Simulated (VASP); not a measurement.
# Al3CrN4 (Pm) in VASP: single point with r2SCAN

Aim: the single point of Al3CrN4 with r2SCAN.

Program: VASP 6.6.1. These are calculated values, not measurements. Logs are shortened: lines on timing, memory, paths and dates and some standing lists are left out, and cuts for length are marked.

**1. The cell of the first run**

Symmetry: Pm, No. 6, monoclinic system. The conventional cell has a = 5.109 Å, b = 3.169 Å, c = 5.486 Å, α = 90.00°, β = 90.03°, γ = 90.00°. Within 2.5 Å of Al (site symmetry m) lie 4 N at 1.90 to 1.93 Å. Within 2.5 Å of Al (site symmetry m) lie 4 N at 1.92 to 1.93 Å. Al (site symmetry m) has 4 N at 1.92 to 1.93 Å within 2.5 Å. Cr (site symmetry m) has 4 N at 1.96 to 1.99 Å within 2.6 Å. N (site symmetry m) has 3 Al at 1.92 Å and 1 Cr at 1.99 Å within 2.5 Å. Within 2.6 Å of N (site symmetry m) lie 4 Al at 1.93 Å. Within 2.5 Å of N (site symmetry m) lie 2 Al at 1.90 to 1.92 Å and 2 Cr at 1.96 Å. N (site symmetry m) has 3 Al at 1.91 to 1.93 Å and 1 Cr at 1.97 Å within 2.5 Å.

**2. Single point, r2SCAN, collinear spin, ferromagnetic start**

Contents of POSCAR:

```
Al3CrN4
1.0
    5.1086689350      0.0000000000      0.0000618172
    0.0000000000      3.1687313459      0.0000000000
   -0.0033368475      0.0000000000      5.4861960246
Al Cr N
3 1 4
Direct
    0.5002216619      0.5000000000      0.1672550744
    0.0006683707      0.5000000000      0.8349019373
    0.0010043252      0.0000000000      0.3316444639
    0.4994946877      0.0000000000      0.6662044643
    0.1107069788      0.0000000000      0.6663170124
    0.1226755896      0.5000000000      0.1671322917
    0.6254135998      0.5000000000      0.8406810066
    0.6234137862      0.0000000000      0.3258647496
```

Contents of INCAR.step1:

```
ALGO     = Normal         # electronic algorithm
EDIFF    = 1E-4           # SCF threshold, eV
ENCUT    = 520            # plane-wave cutoff, eV
GGA      = PE             # functional
ISMEAR   = 0              # smearing method
ISPIN    = 2              # spin polarisation
LASPH    = T              # aspherical terms in the spheres
LCHARG   = F              # write CHGCAR
LMAXMIX  = 4              # l up to which the mixer works
LREAL    = F              # projectors in reciprocal space
LWAVE    = T              # write WAVECAR
MAGMOM   = 0 0 0 3 0 0 0 0 # initial moments
NBANDS   = 34             # bands
NELM     = 150            # most SCF steps
PREC     = Accurate       # precision mode
SIGMA    = 0.1            # smearing width, eV
```

Contents of INCAR.step2:

```
ALGO     = Normal         # electronic algorithm
EDIFF    = 1E-6           # SCF threshold, eV
ENCUT    = 520            # plane-wave cutoff, eV
ISIF     = 2              # what is computed and relaxed
ISMEAR   = 0              # smearing method
ISPIN    = 2              # spin polarisation
ISTART   = 1            
LASPH    = T              # aspherical terms in the spheres
LCHARG   = F              # write CHGCAR
LMAXMIX  = 4              # l up to which the mixer works
LMIXTAU  = T            
LORBIT   = 11             # projections on sites
LREAL    = F              # projectors in reciprocal space
LWAVE    = F              # write WAVECAR
MAGMOM   = 0 0 0 3 0 0 0 0 # initial moments
METAGGA  = R2SCAN         # meta-GGA
NBANDS   = 34             # bands
NELM     = 150            # most SCF steps
PREC     = Accurate       # precision mode
SIGMA    = 0.1            # smearing width, eV
```

Contents of KPOINTS:

```
k-points
0
Gamma
  4 6 4
```

Potentials or basis: VASP PAW PBE potentials, release 64 (Al, Cr_pv, N).

On the command line:

```bash
cat potpaw_PBE.64/Al/POTCAR potpaw_PBE.64/Cr_pv/POTCAR potpaw_PBE.64/N/POTCAR > POTCAR
cp INCAR.step1 INCAR
mpirun -np 1 vasp_std > vasp.out
cp INCAR.step2 INCAR
mpirun -np 1 vasp_std > vasp.out
```

OUTCAR:

```text
EDIFF = 1E-6
   ENCUT = 520
   ISIF = 2
   ISMEAR = 0
   ISPIN = 2
   ISTART = 1
   LASPH = T
   LORBIT = 11
   LREAL = F
   METAGGA = R2SCAN
   NELM = 150
   PREC = Accurate

 ion  position               nearest neighbor table
   1  0.500  0.500  0.167-   7 1.90   8 1.91   8 1.91   6 1.93   3 3.14   3 3.14   2 3.14   3 3.14
                             3 3.14   2 3.14   4 3.16   4 3.16   4 3.17   4 3.17
   2  0.001  0.500  0.835-   7 1.92   5 1.92   5 1.92   6 1.93   1 3.14   4 3.14   4 3.14   1 3.14
                             4 3.15   4 3.15   3 3.15   3 3.15   3 3.18   3 3.18
   3  0.001  0.000  0.332-   5 1.92   6 1.93   6 1.93   8 1.93   1 3.14   1 3.14   4 3.14   1 3.14
                             1 3.14   2 3.15   2 3.15   4 3.15   2 3.18   2 3.18
   4  0.499  0.000  0.666-   7 1.96   7 1.96   8 1.97   5 1.99   3 3.14   2 3.14   2 3.14   2 3.15
                             2 3.15   3 3.15   1 3.16   1 3.16   1 3.17   1 3.17
   5  0.111  0.000  0.666-   2 1.92   2 1.92   3 1.92   4 1.99
   6  0.123  0.500  0.167-   2 1.93   3 1.93   3 1.93   1 1.93
   7  0.625  0.500  0.841-   1 1.90   2 1.92   4 1.96   4 1.96
   8  0.623  0.000  0.326-   1 1.91   1 1.91   3 1.93   4 1.97

  LATTYP: Found a simple monoclinic cell.
 ALAT       =     5.1086689354
 B/A-ratio  =     0.6202655498
 C/A-ratio  =     1.0738995047
 COS(beta)  =    -0.0005961255

  Lattice vectors:

 A1 = (   5.1086689350,   0.0000000000,   0.0000618172)
 A2 = (   0.0000000000,   3.1687313459,   0.0000000000)
 A3 = (  -0.0033368475,   0.0000000000,   5.4861960246)

Analysis of symmetry for initial positions (statically):
=====================================================================
 Subroutine PRICEL returns:
 Original cell was already a primitive cell.

 Routine SETGRP: Setting up the symmetry group for a
 simple monoclinic supercell.

 Subroutine GETGRP returns: Found  2 space group operations
 (whereof  2 operations were pure point group operations)
 out of a pool of  4 trial point group operations.

The static configuration has the point symmetry C_1h.

Analysis of symmetry for dynamics (positions and initial velocities):
=====================================================================
 Subroutine PRICEL returns:
 Original cell was already a primitive cell.

 Routine SETGRP: Setting up the symmetry group for a
 simple monoclinic supercell.

 Subroutine GETGRP returns: Found  2 space group operations
 (whereof  2 operations were pure point group operations)
 out of a pool of  4 trial point group operations.

The dynamic configuration has the point symmetry C_1h.

Analysis of structural, dynamic, and magnetic symmetry:
=====================================================================
 Subroutine PRICEL returns:
 Original cell was already a primitive cell.

 Routine SETGRP: Setting up the symmetry group for a
 simple monoclinic supercell.

 Subroutine GETGRP returns: Found  2 space group operations
 (whereof  2 operations were pure point group operations)
 out of a pool of  4 trial point group operations.

The overall configuration has the point symmetry C_1h.

 Subroutine INISYM returns: Found  2 space group operations
 (whereof  2 operations are pure point group operations),
 and found     1 'primitive' translations

----------------------------------------------------------------------------------------

                                     Primitive cell

  volume of cell :      88.8105

  direct lattice vectors                    reciprocal lattice vectors
     5.108668935  0.000000000  0.000061817     0.195745703  0.000000000  0.000119058
     0.000000000  3.168731346  0.000000000     0.000000000  0.315583712  0.000000000
    -0.003336848  0.000000000  5.486196025    -0.000002206  0.000000000  0.182275658

  length of vectors
     5.108668935  3.168731346  5.486197039     0.195745739  0.315583712  0.182275658

  position of ions in fractional coordinates (direct lattice)
     0.500221662  0.500000000  0.167255074
     0.000668371  0.500000000  0.834901937
     0.001004325  0.000000000  0.331644464
     0.499494688  0.000000000  0.666204464
     0.110706979  0.000000000  0.666317012
     0.122675590  0.500000000  0.167132292
     0.625413600  0.500000000  0.840681007
     0.623413786  0.000000000  0.325864750

[... 71 lines left out ...]
   NGXF,Y,Z  is equivalent  to a cutoff of  26.03, 25.18, 25.45 a.u.
 SYSTEM =  unknown system
   PREC   = accura    normal or accurate (medium, high low for compatibility)
   ISTART =      1    job   : 0-new  1-cont  2-samecut
   ICHARG =      0    charge: 1-file 2-atom 10-const
   ISPIN  =      2    spin polarized calculation?
   LNONCOLLINEAR =      F non collinear calculations
   LSORBIT =      F    spin-orbit coupling
   LASPH  =      T    aspherical Exc in radial PAW
   ENCUT  =  520.0 eV  38.22 Ry    6.18 a.u.   9.50  5.89 10.20*2*pi/ulx,y,z
   NELM   =    150;   NELMIN=  2; NELMDL=  0     # of ELM steps
   EDIFF  = 0.1E-05   stopping-criterion for ELM
   LREAL  =      F    real-space projection
   EDIFFG = 0.1E-04   stopping-criterion for IOM
   NSW    =      0    number of steps for IOM
   IBRION =     -1    ionic relax: 0-MD 1-quasi-New 2-CG
   NFREE  =      0    steps in history (QN), initial steepest desc. (CG)
   ISIF   =      2    stress and relaxation
   ISYM   =      2    0-nonsym 1-usesym 2-fastsym
   POTIM  = 0.5000    time-step for ionic-motion
   TEBEG  =    0.0;   TEEND  =   0.0 temperature during run
   PSTRESS=    0.0 pullay stress
   NELECT =      41.0000    total number of electrons
   NUPDOWN=      -1.0000    fix difference up-down
   EMIN   =  10.00;   EMAX   =-10.00  energy-range for DOS
   EFERMI =   0.00;   METHOD = LEGACY
   ISMEAR =     0;   SIGMA  =   0.10  broadening in eV -4-tet -1-fermi 0-gaus
   EFERMI_NEDOS =   21; number of points for ismear=-14 and -15
   IALGO  =     38    algorithm
   IMIX   =      4    mixing-type and parameters
     AMIX     =   0.40;   BMIX     =  1.00
     AMIX_MAG =   1.60;   BMIX_MAG =  1.00
  volume/ion in A,a.u.               =      11.10        74.92
  Fermi-wavevector in a.u.,A,eV,Ry     =   1.265264  2.391003 21.781485  1.600894
  Thomas-Fermi vector in A             =   2.398527
   LORBIT       =     11    0 simple, 1 ext, 2 COOP (PROOUT), +10 PAW based schemes
   METAGGA = R2SCAN    functional components
   LHFCALC =     F    Hartree Fock is set to
   AEXX    =    0.0000 exact exchange contribution
   IVDW    =     0    specifies the selected vdW correction
   LEPSILON=     F    determine dielectric tensor
   LRPA    =     F    only Hartree local field effects (RPA)
 spin polarized calculation
 Gauss-broadening in eV      SIGMA  =   0.10
  energy-cutoff  :      520.00
  volume of cell :       88.81
 maximum number of plane-waves:      2408
 NGX is ok and might be reduce to    40
   NGX = 19   NGY = 11   NGZ = 21

 number of electron      40.9999999 magnetization       3.0000000

 Free energy of the ion-electron system (eV)
  ---------------------------------------------------
  ext. energy  EPLUGINS =         0.00000000
  ---------------------------------------------------
  free energy    TOTEN  =       -82.12549614 eV

  energy without entropy =      -82.11649776  energy(sigma->0) =      -82.12099695

 E-fermi :   7.9541     XC(G=0): -11.4915

 val. band max:        7.9506205847   @ k =   0.5000   0.0000   0.5000
 cond. band min:       7.9628422729   @ k =   0.0000   0.1667   0.5000
 fundamental gap:      0.0122216882
 Fermi energy:         7.9541022041

 spin component 1

 k-point     1 :       0.0000    0.0000    0.0000
  band No.  band energies     occupation
      1     -38.9419      1.00000
      2     -38.9255      1.00000
      3     -38.9208      1.00000
      4     -10.1490      1.00000
      5      -8.4899      1.00000
      6      -8.3001      1.00000
[... 829 lines left out ...]
     31      15.0930      0.00000
     32      16.1876      0.00000

 [... further k-points ...]

 spin component 2

 k-point     1 :       0.0000    0.0000    0.0000
  band No.  band energies     occupation
      1     -35.2909      1.00000
      2     -35.2025      1.00000
      3     -35.0612      1.00000
      4     -10.1351      1.00000
      5      -8.4813      1.00000
      6      -8.3329      1.00000
[... 829 lines left out ...]
     31      15.3506      0.00000
     32      16.4787      0.00000

 [... further k-points ...]

 [bands above 32 left out]

------------------------ aborting loop because EDIFF is reached ----------------------------------------

  FORCE on cell =-STRESS in cart. coord.  units (eV):
  Direction    XX          YY          ZZ          XY          YZ          ZX
  --------------------------------------------------------------------------------------
  -------------------------------------------------------------------------------------
  Total       -4.2891501     -4.8389348     -2.7132590      0.0000000      0.0000000     -0.1724906
  in kB      -77.3779683    -87.2963018    -48.9482689      0.0000000      0.0000000     -3.1117984
  external PRESSURE =     -71.2075130 kB  Pullay stress =       0.0000000 kB

 VOLUME and BASIS-vectors are now :
 -----------------------------------------------------------------------------
  energy-cutoff  :      520.00
  volume of cell :       88.81
      direct lattice vectors                 reciprocal lattice vectors
     5.108668935  0.000000000  0.000061817     0.195745703  0.000000000  0.000119058
     0.000000000  3.168731346  0.000000000     0.000000000  0.315583712  0.000000000
    -0.003336848  0.000000000  5.486196025    -0.000002206  0.000000000  0.182275658

 POSITION                                       TOTAL-FORCE (eV/Angst)
 -----------------------------------------------------------------------------------
      2.55491      1.58437      0.91763        -0.121798      0.000000      0.186695
      0.00063      1.58437      4.58044         0.168445      0.000000      0.047744
      0.00402      0.00000      1.81947         0.009942      0.000000     -0.053347
      2.54953      0.00000      3.65496         0.637185      0.000000      0.288045
      0.56334      0.00000      3.65555        -0.446137      0.000000     -0.020694
      0.62615      1.58437      0.91693        -0.102499      0.000000     -0.060083
      3.19223      1.58437      4.61218        -0.168930      0.000000      0.219091
      3.18373      0.00000      1.78780         0.023791      0.000000     -0.607450
 -----------------------------------------------------------------------------------
    total drift:                                0.034158     -0.000000      0.001555

  FREE ENERGIE OF THE ION-ELECTRON SYSTEM (eV)
  ---------------------------------------------------
  free  energy   TOTEN  =       -82.1254961365 eV

  energy  without entropy=      -82.1164977618  energy(sigma->0) =      -82.12099695

 total charge

# of ion       s       p       d       tot
------------------------------------------
    1        0.359   0.426   0.000   0.785
    2        0.358   0.422   0.000   0.780
    3        0.357   0.419   0.000   0.776
    4        0.598   6.338   4.102  11.039
    5        1.236   2.594   0.000   3.830
    6        1.226   2.625   0.000   3.851
    7        1.248   2.569   0.000   3.817
    8        1.235   2.601   0.000   3.837
--------------------------------------------------
tot          6.618  17.994   4.102  28.714

 magnetization (x)

# of ion       s       p       d       tot
------------------------------------------
    1        0.008   0.010   0.000   0.018
    2        0.007   0.008   0.000   0.015
    3        0.004   0.004   0.000   0.008
    4        0.148   0.043   2.732   2.922
    5       -0.000  -0.020   0.000  -0.021
    6        0.001   0.001   0.000   0.002
    7       -0.004  -0.080   0.000  -0.084
    8       -0.000  -0.012   0.000  -0.012
--------------------------------------------------
tot          0.162  -0.047   2.732   2.847
```

It took 25 min on 1 thread of Intel Xeon 8259CL, shared host; peak memory 0.36 GiB.

Results:

* Free energy: -82.1255 eV
* Pressure: -7.1 GPa
* Largest force: 0.699 eV/Å
* Band gap on the k mesh: zero (filled and empty bands overlap)
* Net moment: 3.00 μB per cell
* Site moments: Al +0.02, +0.01 (each value once); Cr +2.92; N -0.02, +0.00, -0.08, -0.01 μB
* Valence electrons inside the program's atomic spheres: Al 0.79, 0.78 (each value once); Cr 11.04; N 3.83, 3.85, 3.82, 3.84

Forces in eV/Å, atoms in the order of the input:
```
Al  -0.122  0.000  0.187
Al   0.168  0.000  0.048
Al   0.010  0.000 -0.053
Cr   0.637  0.000  0.288
N   -0.446  0.000 -0.021
N   -0.102  0.000 -0.060
N   -0.169  0.000  0.219
N    0.024  0.000 -0.607
```

Levels at points of the mesh, in eV from the Fermi level:
Spin up:
| k point | band 18 | band 19 | band 20 | band 21 | band 22 | band 23 | band 24 | band 25 | band 26 | band 27 |
| --- | --- | --- | --- | --- | --- | --- | --- | --- | --- | --- |
| (0.00, 0.00, 0.00) | -3.39 | -3.11 | -1.78 | -1.68 | 0.16 | 0.47 | 0.85 | 1.63 | 1.82 | 3.94 |
| (0.50, 0.00, 0.00) | -3.45 | -3.35 | -1.87 | -1.66 | 0.44 | 0.60 | 0.79 | 1.48 | 3.40 | 3.94 |
| (0.00, 0.50, 0.00) | -4.08 | -3.89 | -1.61 | -1.19 | -1.05 | -0.54 | -0.43 | 0.48 | 4.40 | 4.57 |
| (0.50, 0.50, 0.00) | -3.78 | -3.49 | -1.68 | -1.67 | -1.01 | -0.72 | 0.47 | 0.95 | 4.56 | 4.77 |
| (0.00, 0.00, 0.50) | -3.35 | -3.32 | -1.71 | -1.63 | 0.10 | 0.47 | 0.61 | 1.42 | 3.76 | 4.05 |
| (0.50, 0.00, 0.50) | -3.69 | -3.45 | -1.92 | -1.63 | 0.00 | 0.48 | 0.99 | 1.24 | 4.36 | 4.54 |
| (0.00, 0.50, 0.50) | -4.08 | -3.79 | -1.48 | -1.47 | -0.89 | -0.79 | 0.38 | 0.47 | 3.92 | 4.00 |
| (0.50, 0.50, 0.50) | -3.87 | -3.70 | -1.73 | -1.55 | -0.91 | 0.13 | 0.46 | 0.82 | 3.14 | 3.64 |
Spin down:
| k point | band 17 | band 18 | band 19 | band 20 | band 21 | band 22 |
| --- | --- | --- | --- | --- | --- | --- |
| (0.00, 0.00, 0.00) | -3.30 | -3.22 | -3.05 | 1.56 | 1.81 | 2.23 |
| (0.50, 0.00, 0.00) | -3.72 | -3.23 | -3.22 | 1.76 | 2.17 | 2.42 |
| (0.00, 0.50, 0.00) | -4.31 | -3.98 | -3.70 | 1.26 | 1.42 | 1.91 |
| (0.50, 0.50, 0.00) | -3.84 | -3.71 | -3.34 | 1.36 | 1.58 | 2.24 |
| (0.00, 0.00, 0.50) | -3.67 | -3.14 | -3.11 | 1.89 | 2.15 | 2.30 |
| (0.50, 0.00, 0.50) | -3.68 | -3.59 | -3.32 | 1.96 | 2.02 | 2.47 |
| (0.00, 0.50, 0.50) | -4.04 | -3.63 | -3.57 | 0.96 | 1.41 | 1.93 |
| (0.50, 0.50, 0.50) | -3.84 | -3.83 | -3.50 | 1.34 | 1.99 | 2.16 |

Caveat: the cell stands under tension; the PAW data sets were made with another functional, which shifts forces and pressure a little; a cell with one magnetic atom can't hold antiferromagnetic order, which such compounds often take. With open d or f shells a metallic result of r2SCAN can be an artefact of self-interaction; +U or a hybrid may open a gap.
